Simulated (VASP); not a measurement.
# Zr2Ni (I4/mcm) in VASP: single point with PBE

Aim: the single point of Zr2Ni with PBE.

Program: VASP 6.6.1. These are calculated values, not measurements. Logs are shortened: lines on timing, memory, paths and dates and some standing lists are left out, and cuts for length are marked.

**1. The cell of the first run**

It takes space group I4/mcm (No. 140, tetragonal). The conventional cell has a = 6.477 Å, b = 6.477 Å, c = 5.241 Å, α = 90.00°, β = 90.00°, γ = 90.00°. Zr (site symmetry m2m) is surrounded by 4 Ni at 2.76 Å and 3 Zr at 2.98 to 3.07 Å. Around Ni (site symmetry 422) lie 2 Ni at 2.62 Å and 8 Zr at 2.76 Å.

**2. Single point, PBE, collinear spin, typed start (parallel moments scaled by 1.5, plain SCF)**

INCAR reads:

```
SYSTEM = Zr2Ni
ALGO = Fast
EDIFF = 1E-6
ENCUT = 520
GGA = PE
ISIF = 2
ISMEAR = -1
ISPIN = 2
LASPH = .TRUE.
LCHARG = .FALSE.
LMAXMIX = 4
LORBIT = 11
LREAL = .FALSE.
LWAVE = .FALSE.
MAGMOM = 0 0 0 0 3 3
NBANDS = 47
NELM = 150
PREC = Accurate
SIGMA = 0.1
```

KPOINTS reads:

```
k-points
0
G
  6 6 6
  0 0 0
```

POSCAR reads:

```
Zr2Ni
1.0
   -3.2385000000      3.2385000000      2.6205000000
    3.2385000000     -3.2385000000      2.6205000000
    3.2385000000      3.2385000000     -2.6205000000
Zr Ni
4 2
Direct
    0.1629000000      0.6629000000      0.8258000000
    0.6629000000      0.8371000000      0.5000000000
    0.8371000000      0.3371000000      0.1742000000
    0.3371000000      0.1629000000      0.5000000000
    0.7500000000      0.7500000000      0.0000000000
    0.2500000000      0.2500000000      0.0000000000
```

Potentials or basis: VASP PAW PBE potentials, release 64 (Zr_sv, Ni).

The run is started by

```bash
$ cat potpaw_PBE.64/Zr_sv/POTCAR potpaw_PBE.64/Ni/POTCAR > POTCAR
$ mpirun -np 1 vasp_std > vasp.out
```

OUTCAR:

```text
SYSTEM = Zr2Ni
   EDIFF = 1E-6
   ENCUT = 520
   GGA = PE
   ISIF = 2
   ISMEAR = -1
   ISPIN = 2
   LASPH = .TRUE.
   LORBIT = 11
   LREAL = .FALSE.
   NELM = 150
   PREC = Accurate

 ion  position               nearest neighbor table
   1  0.163  0.663  0.826-   5 2.76   6 2.76   5 2.76   6 2.76   3 2.98   3 3.07   3 3.07   4 3.36
                             2 3.36   2 3.36   4 3.36   4 3.43   2 3.43   2 3.43   4 3.43
   2  0.663  0.837  0.500-   6 2.76   5 2.76   5 2.76   6 2.76   4 2.98   4 3.07   4 3.07   3 3.36
                             1 3.36   1 3.36   3 3.36   1 3.43   3 3.43   1 3.43   3 3.43
   3  0.837  0.337  0.174-   5 2.76   6 2.76   5 2.76   6 2.76   1 2.98   1 3.07   1 3.07   2 3.36
                             4 3.36   4 3.36   2 3.36   2 3.43   4 3.43   4 3.43   2 3.43
   4  0.337  0.163  0.500-   5 2.76   6 2.76   6 2.76   5 2.76   2 2.98   2 3.07   2 3.07   3 3.36
                             1 3.36   1 3.36   3 3.36   1 3.43   3 3.43   3 3.43   1 3.43
   5  0.750  0.750  0.000-   6 2.62   6 2.62   1 2.76   2 2.76   3 2.76   4 2.76   2 2.76   4 2.76
                             1 2.76   3 2.76
   6  0.250  0.250  0.000-   5 2.62   5 2.62   1 2.76   3 2.76   4 2.76   3 2.76   4 2.76   1 2.76
                             2 2.76   2 2.76

  LATTYP: Found a body centered tetragonal cell.
 ALAT       =     6.4770000000
 C/A-ratio  =     0.8091709125

  Lattice vectors:

 A1 = (  -3.2385000000,   3.2385000000,   2.6205000000)
 A2 = (   3.2385000000,  -3.2385000000,   2.6205000000)
 A3 = (   3.2385000000,   3.2385000000,  -2.6205000000)

Analysis of symmetry for initial positions (statically):
=====================================================================
 Subroutine PRICEL returns:
 Original cell was already a primitive cell.

 Routine SETGRP: Setting up the symmetry group for a
 body centered tetragonal supercell.

 Subroutine GETGRP returns: Found 16 space group operations
 (whereof  8 operations were pure point group operations)
 out of a pool of 16 trial point group operations.

The static configuration has the point symmetry C_4h.
 The point group associated with its full space group is D_4h.

Analysis of symmetry for dynamics (positions and initial velocities):
=====================================================================
 Subroutine PRICEL returns:
 Original cell was already a primitive cell.

 Routine SETGRP: Setting up the symmetry group for a
 body centered tetragonal supercell.

 Subroutine GETGRP returns: Found 16 space group operations
 (whereof  8 operations were pure point group operations)
 out of a pool of 16 trial point group operations.

The dynamic configuration has the point symmetry C_4h.
 The point group associated with its full space group is D_4h.

Analysis of structural, dynamic, and magnetic symmetry:
=====================================================================
 Subroutine PRICEL returns:
 Original cell was already a primitive cell.

 Routine SETGRP: Setting up the symmetry group for a
 body centered tetragonal supercell.

 Subroutine GETGRP returns: Found 16 space group operations
 (whereof  8 operations were pure point group operations)
 out of a pool of 16 trial point group operations.

The overall configuration has the point symmetry C_4h.
 The point group associated with its full space group is D_4h.

 Subroutine INISYM returns: Found 16 space group operations
 (whereof  8 operations are pure point group operations),
 and found     1 'primitive' translations

----------------------------------------------------------------------------------------

                                     Primitive cell

  volume of cell :     109.9340

  direct lattice vectors                    reciprocal lattice vectors
    -3.238500000  3.238500000  2.620500000     0.000000000  0.154392466  0.190803282
     3.238500000 -3.238500000  2.620500000     0.154392466  0.000000000  0.190803282
     3.238500000  3.238500000 -2.620500000     0.154392466  0.154392466  0.000000000

  length of vectors
     5.276626266  5.276626266  5.276626266     0.245444344  0.245444344  0.218343919

  position of ions in fractional coordinates (direct lattice)
     0.162900000  0.662900000  0.825800000
     0.662900000  0.837100000  0.500000000
     0.837100000  0.337100000  0.174200000
     0.337100000  0.162900000  0.500000000
     0.750000000  0.750000000  0.000000000
     0.250000000  0.250000000  0.000000000

  ion indices of the primitive-cell ions
   primitive index   ion index
                 1           1
                 2           2
                 3           3
                 4           4
                 5           5
                 6           6

----------------------------------------------------------------------------------------

 KPOINTS: k-points

Automatic generation of k-mesh.
 Grid dimensions read from file:
 generate k-points for:    6    6    6

 Generating k-lattice:

  Cartesian coordinates                     Fractional coordinates (reciprocal lattice)
     0.000000000  0.025732078  0.031800547     0.166666667 -0.000000000  0.000000000
     0.025732078  0.000000000  0.031800547    -0.000000000  0.166666667  0.000000000
     0.025732078  0.025732078  0.000000000     0.000000000  0.000000000  0.166666667

  Length of vectors
     0.040907391  0.040907391  0.036390653

  Shift w.r.t. Gamma in fractional coordinates (k-lattice)
     0.000000000  0.000000000  0.000000000

 Subroutine IBZKPT returns following result:
 ===========================================

 Found     30 irreducible k-points:

 Following reciprocal coordinates:
            Coordinates               Weight
  0.000000  0.000000  0.000000      1.000000
  0.166667  0.000000  0.000000      8.000000
  0.333333 -0.000000  0.000000      8.000000
  0.500000  0.000000  0.000000      4.000000
  0.166667  0.166667  0.000000      8.000000
  0.333333  0.166667  0.000000     16.000000
[... 16 lines left out ...]
 -0.333333 -0.333333  0.166667      8.000000
 -0.166667 -0.333333  0.166667      8.000000
 [... further k-points ...]
   k-points           NKPTS =     30   k-points in BZ     NKDIM =     30   number of bands    NBANDS=     47
   number of dos      NEDOS =    301   number of ions     NIONS =      6
   total plane-waves  NPLWV =  64000
   dimension x,y,z NGX =    40 NGY =   40 NGZ =   40
   dimension x,y,z NGXF=    80 NGYF=   80 NGZF=   80
   ions per type =               4   2
   NGX,Y,Z   is equivalent  to a cutoff of  12.60, 12.60, 12.60 a.u.
   NGXF,Y,Z  is equivalent  to a cutoff of  25.20, 25.20, 25.20 a.u.
 SYSTEM =  Zr2Ni
   PREC   = accura    normal or accurate (medium, high low for compatibility)
   ISTART =      0    job   : 0-new  1-cont  2-samecut
   ICHARG =      2    charge: 1-file 2-atom 10-const
   ISPIN  =      2    spin polarized calculation?
   LNONCOLLINEAR =      F non collinear calculations
   LSORBIT =      F    spin-orbit coupling
   LASPH  =      T    aspherical Exc in radial PAW
   ENCUT  =  520.0 eV  38.22 Ry    6.18 a.u.   9.81  9.81  9.81*2*pi/ulx,y,z
   NELM   =    150;   NELMIN=  2; NELMDL= -5     # of ELM steps
   EDIFF  = 0.1E-05   stopping-criterion for ELM
   LREAL  =      F    real-space projection
   EDIFFG = 0.1E-04   stopping-criterion for IOM
   NSW    =      0    number of steps for IOM
   IBRION =     -1    ionic relax: 0-MD 1-quasi-New 2-CG
   NFREE  =      0    steps in history (QN), initial steepest desc. (CG)
   ISIF   =      2    stress and relaxation
   ISYM   =      2    0-nonsym 1-usesym 2-fastsym
   POTIM  = 0.5000    time-step for ionic-motion
   TEBEG  =    0.0;   TEEND  =   0.0 temperature during run
   PSTRESS=    0.0 pullay stress
   NELECT =      68.0000    total number of electrons
   NUPDOWN=      -1.0000    fix difference up-down
   EMIN   =  10.00;   EMAX   =-10.00  energy-range for DOS
   EFERMI =   0.00;   METHOD = LEGACY
   ISMEAR =    -1;   SIGMA  =   0.10  broadening in eV -4-tet -1-fermi 0-gaus
   EFERMI_NEDOS =   21; number of points for ismear=-14 and -15
   IALGO  =     68    algorithm
   IMIX   =      4    mixing-type and parameters
     AMIX     =   0.40;   BMIX     =  1.00
     AMIX_MAG =   1.60;   BMIX_MAG =  1.00
  volume/ion in A,a.u.               =      18.32       123.65
  Fermi-wavevector in a.u.,A,eV,Ry     =   1.394870  2.635923 26.472353  1.945663
  Thomas-Fermi vector in A             =   2.518377
   LORBIT       =     11    0 simple, 1 ext, 2 COOP (PROOUT), +10 PAW based schemes
   GGA     = PE    functional components
   LHFCALC =     F    Hartree Fock is set to
   AEXX    =    0.0000 exact exchange contribution
   IVDW    =     0    specifies the selected vdW correction
   LEPSILON=     F    determine dielectric tensor
   LRPA    =     F    only Hartree local field effects (RPA)
 spin polarized calculation
 RMM-DIIS sequential band-by-band and
  energy-cutoff  :      520.00
  volume of cell :      109.93
 maximum number of plane-waves:      3002
   NGX = 19   NGY = 19   NGZ = 19

 number of electron      68.0000025 magnetization      -0.0000007

 number of electron      68.0000025 magnetization       0.0000032

 Free energy of the ion-electron system (eV)
  ---------------------------------------------------
  ext. energy  EPLUGINS =         0.00000000
  ---------------------------------------------------
  free energy    TOTEN  =       -47.13458261 eV

  energy without entropy =      -46.91627969  energy(sigma->0) =      -47.02543115

 E-fermi :   9.3896     XC(G=0): -11.7186

 val. band max:        9.3803464347   @ k =  -0.1667   0.1667   0.1667
 cond. band min:       9.4157303114   @ k =   0.3333   0.1667   0.0000
 fundamental gap:      0.0353838768
 Fermi energy:         9.3896400258

 spin component 1

 k-point     1 :       0.0000    0.0000    0.0000
  band No.  band energies     occupation
      1     -39.1185      1.00000
      2     -39.0244      1.00000
      3     -38.9403      1.00000
      4     -38.9403      1.00000
      5     -17.4388      1.00000
      6     -17.3462      1.00000
[... 38 lines left out ...]
     45      13.8968      0.00000
     46      13.8972      0.00000
[... 1086 lines left out ...]
      6     -17.3677      1.00000
[... 38 lines left out ...]
     45      13.2994      0.00000
     46      13.8371      0.00000

 [... further k-points ...]

 spin component 2

 k-point     1 :       0.0000    0.0000    0.0000
  band No.  band energies     occupation
      1     -39.1185      1.00000
      2     -39.0244      1.00000
      3     -38.9403      1.00000
      4     -38.9403      1.00000
      5     -17.4388      1.00000
      6     -17.3462      1.00000
[... 38 lines left out ...]
     45      13.8988      0.00000
     46      13.8994      0.00000
[... 1086 lines left out ...]
      6     -17.3677      1.00000
[... 38 lines left out ...]
     45      13.2973      0.00000
     46      13.9323      0.00000

 [... further k-points ...]

 [bands above 46 left out]

------------------------ aborting loop because EDIFF is reached ----------------------------------------

  FORCE on cell =-STRESS in cart. coord.  units (eV):
  Direction    XX          YY          ZZ          XY          YZ          ZX
  --------------------------------------------------------------------------------------
  -------------------------------------------------------------------------------------
  Total        0.8588471      0.8588471      0.5338064      0.0000000     -0.0000000      0.0000000
  in kB       12.5168338     12.5168338      7.7796922      0.0000000     -0.0000000      0.0000000
  external PRESSURE =      10.9377866 kB  Pullay stress =       0.0000000 kB

 VOLUME and BASIS-vectors are now :
 -----------------------------------------------------------------------------
  energy-cutoff  :      520.00
  volume of cell :      109.93
      direct lattice vectors                 reciprocal lattice vectors
    -3.238500000  3.238500000  2.620500000     0.000000000  0.154392466  0.190803282
     3.238500000 -3.238500000  2.620500000     0.154392466  0.000000000  0.190803282
     3.238500000  3.238500000 -2.620500000     0.154392466  0.154392466  0.000000000

 POSITION                                       TOTAL-FORCE (eV/Angst)
 -----------------------------------------------------------------------------------
      4.29360      1.05510      0.00000        -0.005177     -0.005177      0.000000
      2.18340      1.05510      2.62050         0.005177     -0.005177      0.000000
     -1.05510      2.18340      2.62050         0.005177      0.005177     -0.000000
      1.05510      2.18340      0.00000        -0.005177      0.005177      0.000000
      0.00000      0.00000      3.93075        -0.000000     -0.000000      0.000000
      0.00000      0.00000      1.31025         0.000000     -0.000000      0.000000
 -----------------------------------------------------------------------------------
    total drift:                               -0.000000     -0.000000     -0.000000

  FREE ENERGIE OF THE ION-ELECTRON SYSTEM (eV)
  ---------------------------------------------------
  free  energy   TOTEN  =       -47.1345826089 eV

  energy  without entropy=      -46.9162796851  energy(sigma->0) =      -47.02543115

 total charge

# of ion       s       p       d       tot
------------------------------------------
    1        2.225   5.967   1.649   9.841
    2        2.225   5.967   1.649   9.841
    3        2.225   5.967   1.649   9.841
    4        2.225   5.967   1.649   9.841
    5        0.584   0.453   8.323   9.360
    6        0.584   0.453   8.323   9.360
--------------------------------------------------
tot         10.069  24.772  23.243  58.084

 magnetization (x)

# of ion       s       p       d       tot
------------------------------------------
    1        0.000  -0.000  -0.000  -0.000
    2        0.000  -0.000  -0.000  -0.000
    3        0.000  -0.000  -0.000  -0.000
    4        0.000  -0.000  -0.000  -0.000
    5        0.000  -0.000   0.000   0.000
    6        0.000  -0.000   0.000   0.000
--------------------------------------------------
tot          0.000  -0.000   0.000   0.000
```

Wall time 7.9 min (1 thread of Intel Xeon 6975P-C (Granite Rapids), shared host); peak memory 0.43 GiB.

Results:

```yaml
Free_energy: -47.1346 eV
Pressure: 1.1 GPa
Largest_force: 0.007 eV/Å
Band_gap_on_the_k_mesh: none (metal or under the smearing width)
Net_moment: 0.00 μB per cell
Valence_electrons_inside_the_program's_atomic_spheres: Zr 9.84; Ni 9.36
```

Forces on the atoms (eV/Å):
```
Zr  -0.005 -0.005  0.000
Zr   0.005 -0.005  0.000
Zr   0.005  0.005  0.000
Zr  -0.005  0.005  0.000
Ni   0.000  0.000  0.000
Ni   0.000  0.000  0.000
```

Stress tensor (GPa, compression positive):
```
1.25 0.00 0.00
0.00 1.25 0.00
0.00 0.00 0.78
```

Caveat: the starting moments collapsed, and a magnetic state may lie lower.
